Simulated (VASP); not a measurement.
# SrMg (Fm-3m) in VASP: a series of runs

Runs on SrMg. Level: PBEsol. Tasks: single point.

All numbers are computed with VASP 6.6.1; they aren't measurements. Logs are shortened: lines on timing, memory, paths and dates and some standing lists are left out, and cuts for length are marked.

### 1 The cell of the first run

It takes space group Fm-3m (No. 225, cubic). Conventional cell: a = 7.022 Å, b = 7.022 Å, c = 7.022 Å, α = 90.00°, β = 90.00°, γ = 90.00°. Sr (site symmetry m-3m) has 6 Mg at 3.51 Å within 4.6 Å. Mg (site symmetry m-3m) has 6 Sr at 3.51 Å within 4.6 Å.

### 2 Single point, PBEsol

INCAR

```
SYSTEM = SrMg
PREC = Accurate
ENCUT = 520
EDIFF = 1E-6
ISMEAR = -1
SIGMA = 0.05
LREAL = .False.
LASPH = .True.
NELM = 60
ALGO = Normal
ISIF = 2
LWAVE = .False.
LCHARG = .False.
GGA = PS
NBANDS = 13
```

KPOINTS

```
regular mesh
0
Gamma
  6 6 6
  0 0 0
```

POSCAR

```
SrMg
1.0
    0.0000000000      3.5111263313      3.5111263313
    3.5111263313      0.0000000000      3.5111263313
    3.5111263313      3.5111263313      0.0000000000
Sr Mg
1 1
Direct
    0.5000000000      0.5000000000      0.5000000000
    0.0000000000      0.0000000000      0.0000000000
```

Potentials or basis: VASP PAW PBE potentials, release 64 (Sr_sv, Mg).

The run is started by

```
> cat potpaw_PBE.64/Sr_sv/POTCAR potpaw_PBE.64/Mg/POTCAR > POTCAR
> mpirun -np 1 vasp_std > vasp.out
```

OUTCAR:

```text
SYSTEM = SrMg
   PREC = Accurate
   ENCUT = 520
   EDIFF = 1E-6
   ISMEAR = -1
   LREAL = .False.
   LASPH = .True.
   NELM = 60
   ISIF = 2
   GGA = PS

 ion  position               nearest neighbor table
   1  0.500  0.500  0.500-   2 3.51   2 3.51   2 3.51   2 3.51   2 3.51   2 3.51
   2  0.000  0.000  0.000-   1 3.51   1 3.51   1 3.51   1 3.51   1 3.51   1 3.51

  LATTYP: Found a face centered cubic cell.
 ALAT       =     7.0222526626

  Lattice vectors:

 A1 = (   0.0000000000,   3.5111263313,   3.5111263313)
 A2 = (   3.5111263313,   0.0000000000,   3.5111263313)
 A3 = (   3.5111263313,   3.5111263313,   0.0000000000)

Analysis of symmetry for initial positions (statically):
=====================================================================
 Subroutine PRICEL returns:
 Original cell was already a primitive cell.

 Routine SETGRP: Setting up the symmetry group for a
 face centered cubic supercell.

 Subroutine GETGRP returns: Found 48 space group operations
 (whereof 48 operations were pure point group operations)
 out of a pool of 48 trial point group operations.

The static configuration has the point symmetry O_h .

Analysis of symmetry for dynamics (positions and initial velocities):
=====================================================================
 Subroutine PRICEL returns:
 Original cell was already a primitive cell.

 Routine SETGRP: Setting up the symmetry group for a
 face centered cubic supercell.

 Subroutine GETGRP returns: Found 48 space group operations
 (whereof 48 operations were pure point group operations)
 out of a pool of 48 trial point group operations.

The dynamic configuration has the point symmetry O_h .

 Subroutine INISYM returns: Found 48 space group operations
 (whereof 48 operations are pure point group operations),
 and found     1 'primitive' translations

----------------------------------------------------------------------------------------

                                     Primitive cell

  volume of cell :      86.5704

  direct lattice vectors                    reciprocal lattice vectors
     0.000000000  3.511126331  3.511126331    -0.142404446  0.142404446  0.142404446
     3.511126331  0.000000000  3.511126331     0.142404446 -0.142404446  0.142404446
     3.511126331  3.511126331  0.000000000     0.142404446  0.142404446 -0.142404446

  length of vectors
     4.965482477  4.965482477  4.965482477     0.246651736  0.246651736  0.246651736

  position of ions in fractional coordinates (direct lattice)
     0.500000000  0.500000000  0.500000000
     0.000000000  0.000000000  0.000000000

  ion indices of the primitive-cell ions
   primitive index   ion index
                 1           1
                 2           2

----------------------------------------------------------------------------------------

 KPOINTS: regular mesh

Automatic generation of k-mesh.
 Grid dimensions read from file:
 generate k-points for:    6    6    6

 Generating k-lattice:

  Cartesian coordinates                     Fractional coordinates (reciprocal lattice)
    -0.023734074  0.023734074  0.023734074     0.166666667  0.000000000  0.000000000
     0.023734074 -0.023734074  0.023734074     0.000000000  0.166666667  0.000000000
     0.023734074  0.023734074 -0.023734074     0.000000000  0.000000000  0.166666667

  Length of vectors
     0.041108623  0.041108623  0.041108623

  Shift w.r.t. Gamma in fractional coordinates (k-lattice)
     0.000000000  0.000000000  0.000000000

 Subroutine IBZKPT returns following result:
 ===========================================

 Found     16 irreducible k-points:

 Following reciprocal coordinates:
            Coordinates               Weight
  0.000000  0.000000  0.000000      1.000000
  0.166667  0.000000  0.000000      8.000000
  0.333333  0.000000  0.000000      8.000000
  0.500000  0.000000  0.000000      4.000000
  0.166667  0.166667  0.000000      6.000000
  0.333333  0.166667  0.000000     24.000000
[... 8 lines left out ...]
 -0.333333  0.333333  0.166667     24.000000
 -0.333333  0.500000  0.166667     12.000000
   k-points           NKPTS =     16   k-points in BZ     NKDIM =     16   number of bands    NBANDS=     13
   number of dos      NEDOS =    301   number of ions     NIONS =      2
   total plane-waves  NPLWV =  64000
   dimension x,y,z NGX =    40 NGY =   40 NGZ =   40
   dimension x,y,z NGXF=    80 NGYF=   80 NGZF=   80
   ions per type =               1   1
   NGX,Y,Z   is equivalent  to a cutoff of  13.39, 13.39, 13.39 a.u.
   NGXF,Y,Z  is equivalent  to a cutoff of  26.78, 26.78, 26.78 a.u.
 SYSTEM =  SrMg
   PREC   = accura    normal or accurate (medium, high low for compatibility)
   ISTART =      0    job   : 0-new  1-cont  2-samecut
   ICHARG =      2    charge: 1-file 2-atom 10-const
   ISPIN  =      1    spin polarized calculation?
   LNONCOLLINEAR =      F non collinear calculations
   LSORBIT =      F    spin-orbit coupling
   LASPH  =      T    aspherical Exc in radial PAW
   ENCUT  =  520.0 eV  38.22 Ry    6.18 a.u.   9.23  9.23  9.23*2*pi/ulx,y,z
   NELM   =     60;   NELMIN=  2; NELMDL= -5     # of ELM steps
   EDIFF  = 0.1E-05   stopping-criterion for ELM
   LREAL  =      F    real-space projection
   EDIFFG = 0.1E-04   stopping-criterion for IOM
   NSW    =      0    number of steps for IOM
   IBRION =     -1    ionic relax: 0-MD 1-quasi-New 2-CG
   NFREE  =      0    steps in history (QN), initial steepest desc. (CG)
   ISIF   =      2    stress and relaxation
   ISYM   =      2    0-nonsym 1-usesym 2-fastsym
   POTIM  = 0.5000    time-step for ionic-motion
   TEBEG  =    0.0;   TEEND  =   0.0 temperature during run
   PSTRESS=    0.0 pullay stress
   NELECT =      12.0000    total number of electrons
   NUPDOWN=      -1.0000    fix difference up-down
   EMIN   =  10.00;   EMAX   =-10.00  energy-range for DOS
   EFERMI =   0.00;   METHOD = LEGACY
   ISMEAR =    -1;   SIGMA  =   0.05  broadening in eV -4-tet -1-fermi 0-gaus
   EFERMI_NEDOS =   21; number of points for ismear=-14 and -15
   IALGO  =     38    algorithm
   IMIX   =      4    mixing-type and parameters
     AMIX     =   0.40;   BMIX     =  1.00
     AMIX_MAG =   1.60;   BMIX_MAG =  1.00
  volume/ion in A,a.u.               =      43.29       292.10
  Fermi-wavevector in a.u.,A,eV,Ry     =   0.847251  1.601072  9.766730  0.717834
  Thomas-Fermi vector in A             =   1.962727
   LORBIT       =      0    0 simple, 1 ext, 2 COOP (PROOUT), +10 PAW based schemes
   GGA     = PS    functional components
   LHFCALC =     F    Hartree Fock is set to
   AEXX    =    0.0000 exact exchange contribution
   IVDW    =     0    specifies the selected vdW correction
   LEPSILON=     F    determine dielectric tensor
   LRPA    =     F    only Hartree local field effects (RPA)
 non-spin polarized calculation
  energy-cutoff  :      520.00
  volume of cell :       86.57
 maximum number of plane-waves:      2357
 NGX is ok and might be reduce to    40
   NGX = 19   NGY = 19   NGZ = 19

 number of electron      12.0000000 magnetization

 Free energy of the ion-electron system (eV)
  ---------------------------------------------------
  ext. energy  EPLUGINS =         0.00000000
  ---------------------------------------------------
  free energy    TOTEN  =        -3.07029103 eV

  energy without entropy =       -3.04703354  energy(sigma->0) =       -3.05866229

 E-fermi :   1.1984     XC(G=0):  -7.4609

 val. band max:        1.1455839084   @ k =  -0.3333   0.5000   0.1667
 cond. band min:       1.2503212242   @ k =   0.3333   0.1667   0.0000
 fundamental gap:      0.1047373158
 Fermi energy:         1.1983593869

 k-point     1 :       0.0000    0.0000    0.0000
  band No.  band energies     occupation
      1     -35.1438      2.00000
      2     -17.1310      2.00000
      3     -17.1310      2.00000
      4     -17.1310      2.00000
      5      -3.2527      2.00000
      6       3.0854      0.00000
      7       3.0854      0.00000
      8       3.0854      0.00000
      9       3.7562      0.00000
     10       3.7562      0.00000
     11       4.8836      0.00000
     12       4.8836      0.00000
     13       4.8836      0.00000

 k-point     2 :       0.1667    0.0000    0.0000
  band No.  band energies     occupation
      1     -35.1434      2.00000
      2     -17.1423      2.00000
      3     -17.1326      2.00000
      4     -17.1326      2.00000
      5      -2.9642      2.00000
      6       2.2441      0.00000
      7       2.9002      0.00000
      8       2.9002      0.00000
      9       3.5637      0.00000
     10       3.5637      0.00000
     11       4.5531      0.00000
     12       5.8166      0.00000
     13       5.8166      0.00000

 k-point     3 :       0.3333    0.0000    0.0000
  band No.  band energies     occupation
      1     -35.1426      2.00000
      2     -17.1646      2.00000
      3     -17.1357      2.00000
      4     -17.1357      2.00000
      5      -2.1430      2.00000
      6       0.6905      1.99992
      7       2.3350      0.00000
      8       2.3350      0.00000
      9       4.2276      0.00000
     10       4.2276      0.00000
     11       4.4384      0.00000
     12       6.3111      0.00000
     13       6.7519      0.00000

 k-point     4 :       0.5000    0.0000    0.0000
  band No.  band energies     occupation
      1     -35.1422      2.00000
      2     -17.1756      2.00000
      3     -17.1372      2.00000
      4     -17.1372      2.00000
      5      -1.1046      2.00000
      6      -0.6199      2.00000
      7       2.1194      0.00000
      8       2.1194      0.00000
      9       4.8723      0.00000
     10       4.9495      0.00000
     11       4.9495      0.00000
     12       5.1476      0.00000
     13       6.1688      0.00000

 k-point     5 :       0.1667    0.1667    0.0000
  band No.  band energies     occupation
      1     -35.1433      2.00000
      2     -17.1417      2.00000
      3     -17.1351      2.00000
      4     -17.1351      2.00000
      5      -2.8750      2.00000
      6       2.3968      0.00000
      7       2.5967      0.00000
      8       2.9123      0.00000
      9       2.9123      0.00000
     10       3.9210      0.00000
     11       5.4343      0.00000
     12       5.4343      0.00000
     13       5.4824      0.00000
[... 129 lines left out ...]
 k-point    14 :       0.5000    0.3333    0.1667
  band No.  band energies     occupation
      1     -35.1421      2.00000
      2     -17.1638      2.00000
      3     -17.1489      2.00000
      4     -17.1411      2.00000
      5      -1.5717      2.00000
      6       0.7686      1.99963
      7       1.3284      0.13806
      8       2.2028      0.00000
      9       3.7762      0.00000
     10       4.3745      0.00000
     11       4.9989      0.00000
     12       5.6593      0.00000
     13       6.4389      0.00000

 k-point    15 :      -0.3333    0.3333    0.1667
  band No.  band energies     occupation
      1     -35.1418      2.00000
      2     -17.1653      2.00000
      3     -17.1540      2.00000
      4     -17.1437      2.00000
      5      -0.9318      2.00000
      6       0.1813      2.00000
      7       1.1329      1.57462
      8       1.9506      0.00000
      9       3.8337      0.00000
     10       4.5733      0.00000
     11       4.9515      0.00000
     12       5.7000      0.00000
     13       6.0125      0.00000

 k-point    16 :      -0.3333    0.5000    0.1667
  band No.  band energies     occupation
      1     -35.1417      2.00000
      2     -17.1656      2.00000
      3     -17.1535      2.00000
      4     -17.1480      2.00000
      5      -0.9622      2.00000
      6       0.6713      1.99995
      7       1.1456      1.48366
      8       1.5852      0.00087
      9       3.8548      0.00000
     10       4.1872      0.00000
     11       5.0528      0.00000
     12       5.3965      0.00000
     13       5.6150      0.00000

------------------------ aborting loop because EDIFF is reached ----------------------------------------

  FORCE on cell =-STRESS in cart. coord.  units (eV):
  Direction    XX          YY          ZZ          XY          YZ          ZX
  --------------------------------------------------------------------------------------
  -------------------------------------------------------------------------------------
  Total       -0.3771191     -0.3771191     -0.3771191      0.0000000      0.0000000     -0.0000000
  in kB       -6.9794263     -6.9794263     -6.9794263      0.0000000      0.0000000     -0.0000000
  external PRESSURE =      -6.9794263 kB  Pullay stress =       0.0000000 kB

 VOLUME and BASIS-vectors are now :
 -----------------------------------------------------------------------------
  energy-cutoff  :      520.00
  volume of cell :       86.57
      direct lattice vectors                 reciprocal lattice vectors
     0.000000000  3.511126331  3.511126331    -0.142404446  0.142404446  0.142404446
     3.511126331  0.000000000  3.511126331     0.142404446 -0.142404446  0.142404446
     3.511126331  3.511126331  0.000000000     0.142404446  0.142404446 -0.142404446

 POSITION                                       TOTAL-FORCE (eV/Angst)
 -----------------------------------------------------------------------------------
      3.51113      3.51113      3.51113         0.000000      0.000000     -0.000000
      0.00000      0.00000      0.00000        -0.000000     -0.000000      0.000000
 -----------------------------------------------------------------------------------
    total drift:                               -0.000000     -0.000000      0.000000

  FREE ENERGIE OF THE ION-ELECTRON SYSTEM (eV)
  ---------------------------------------------------
  free  energy   TOTEN  =        -3.0702910324 eV

  energy  without entropy=       -3.0470335409  energy(sigma->0) =       -3.05866229
```

Wall time 42 s (1 thread of AMD EPYC 7R13, shared host); peak memory 0.2 GiB.

Results:

| Property | Result |
| --- | --- |
| Free energy | -3.0703 eV |
| Pressure | -0.7 GPa |
| Band gap on the k mesh | zero (band 6 reaches 3.09 eV, above the bottom of band 7 at 0.83 eV) |

Caveat: the PAW data sets were made with another functional, which shifts forces and pressure a little.

### 3 Single point, PBEsol

This run uses another cell than the first one, of 44.57 Å³/atom, 1.030 times its volume.

INCAR

```
  PREC = Accurate
  ENCUT = 520
  EDIFF = 1E-6
  ISMEAR = -1
  SIGMA = 0.05
  LREAL = F
  LASPH = T
  NELM = 80
  ALGO = Normal
  ISIF = 2
  LWAVE = F
  LCHARG = T
  GGA = PS
  LELF = T
  LVHAR = T
  NBANDS = 13
```

KPOINTS

```
regular mesh
0
Gamma
  6 6 6
```

POSCAR

```
SrMg
1.0
    0.0000000000      3.5455513337      3.5455513337
    3.5455513337      0.0000000000      3.5455513337
    3.5455513337      3.5455513337      0.0000000000
Sr Mg
1 1
Direct
    0.5000000000      0.5000000000      0.5000000000
    0.0000000000      0.0000000000      0.0000000000
```

Potentials or basis: VASP PAW PBE potentials, release 64 (Sr_sv, Mg).

The run is started by

```
> cat potpaw_PBE.64/Sr_sv/POTCAR potpaw_PBE.64/Mg/POTCAR > POTCAR
> mpirun -np 1 vasp_std > vasp.out
```

Run time: 35 s. Hardware: 1 thread of AMD EPYC 7R13, shared host; peak memory 0.21 GiB.

The run converged. Its results:

- Free energy: -3.0560 eV
- Pressure: -1.1 GPa
- Band gap on the k mesh: zero (band 6 reaches 2.98 eV, above the bottom of band 7 at 0.74 eV)

Levels at points of the mesh, in eV from the Fermi level:
| k point | band 3 | band 4 | band 5 | band 6 | band 7 | band 8 | band 9 | band 10 |
| --- | --- | --- | --- | --- | --- | --- | --- | --- |
| (0.00, 0.00, 0.00) | -18.40 | -18.40 | -4.39 | 1.87 | 1.87 | 1.87 | 2.52 | 2.52 |
| (0.50, 0.00, 0.00) | -18.41 | -18.41 | -2.31 | -1.79 | 0.91 | 0.91 | 3.57 | 3.67 |
| (0.50, 0.50, 0.00) | -18.41 | -18.41 | -2.40 | -0.68 | 0.50 | 1.66 | 1.66 | 2.40 |

Caveat: the PAW data sets were made with another functional, which shifts forces and pressure a little.

### 4 Single point, PBEsol

This run uses another cell than the first one, of 45.86 Å³/atom, 1.059 times its volume.

INCAR

```
SYSTEM = SrMg
ALGO = Normal
EDIFF = 1E-7
ENCUT = 520
GGA = PS
ISIF = 2
ISMEAR = -1
LASPH = .TRUE.
LCHARG = .FALSE.
LREAL = .FALSE.
LWAVE = .FALSE.
NBANDS = 13
NELM = 80
PREC = Accurate
SIGMA = 0.05
```

KPOINTS

```
k-points
0
G
  6 6 6
  0 0 0
```

POSCAR

```
SrMg
1.0
    0.0000000000      3.5793205216      3.5793205216
    3.5793205216      0.0000000000      3.5793205216
    3.5793205216      3.5793205216      0.0000000000
Sr Mg
1 1
Direct
    0.5000000000      0.5000000000      0.5000000000
    0.0000000000      0.0000000000      0.0000000000
```

The run is started by

```
> cat potpaw_PBE.64/Sr_sv/POTCAR potpaw_PBE.64/Mg/POTCAR > POTCAR
> mpirun -np 1 vasp_std > vasp.out
```

Wall time 46 s (1 thread of AMD EPYC 7R13, shared host); peak memory 0.21 GiB.

Results (log left out):

| Property | Result |
| --- | --- |
| Free energy | -3.0362 eV |
| Pressure | -1.4 GPa |
| Band gap on the k mesh | zero (band 6 reaches 2.88 eV, above the bottom of band 7 at 0.65 eV) |

Levels at points of the mesh, in eV from the Fermi level:
| k point | band 4 | band 5 | band 6 | band 7 | band 8 | band 9 |
| --- | --- | --- | --- | --- | --- | --- |
| (0.00, 0.00, 0.00) | -18.47 | -4.34 | 1.86 | 1.86 | 1.86 | 2.48 |
| (0.50, 0.00, 0.00) | -18.47 | -2.31 | -1.77 | 0.90 | 0.90 | 3.48 |
| (0.50, 0.50, 0.00) | -18.48 | -2.38 | -0.68 | 0.52 | 1.61 | 1.61 |

Caveat: the PAW data sets were made with another functional, which shifts forces and pressure a little.

### 5 Overview

| cell | gap on the mesh (eV) | pressure (GPa) |
| --- | --- | --- |
| a = 4.965 Å, angles 60.0°, 2 atoms | none | -0.7 |
| a = 5.014 Å, angles 60.0°, 2 atoms | none | -1.1 |
| a = 5.062 Å, angles 60.0°, 2 atoms | none | -1.4 |

Alike in all rows: task single point; level PBEsol; potentials or basis VASP PAW PBE potentials, release 64 (Sr_sv, Mg); no spin polarisation; k mesh 6 × 6 × 6; cutoff (eV) 520; smearing fermi-dirac 0.05 eV.

Caveats: the PAW data sets were made with another functional, which shifts forces and pressure a little.

Total energies depend on the potentials used, so only differences within one code and one set of settings carry meaning.
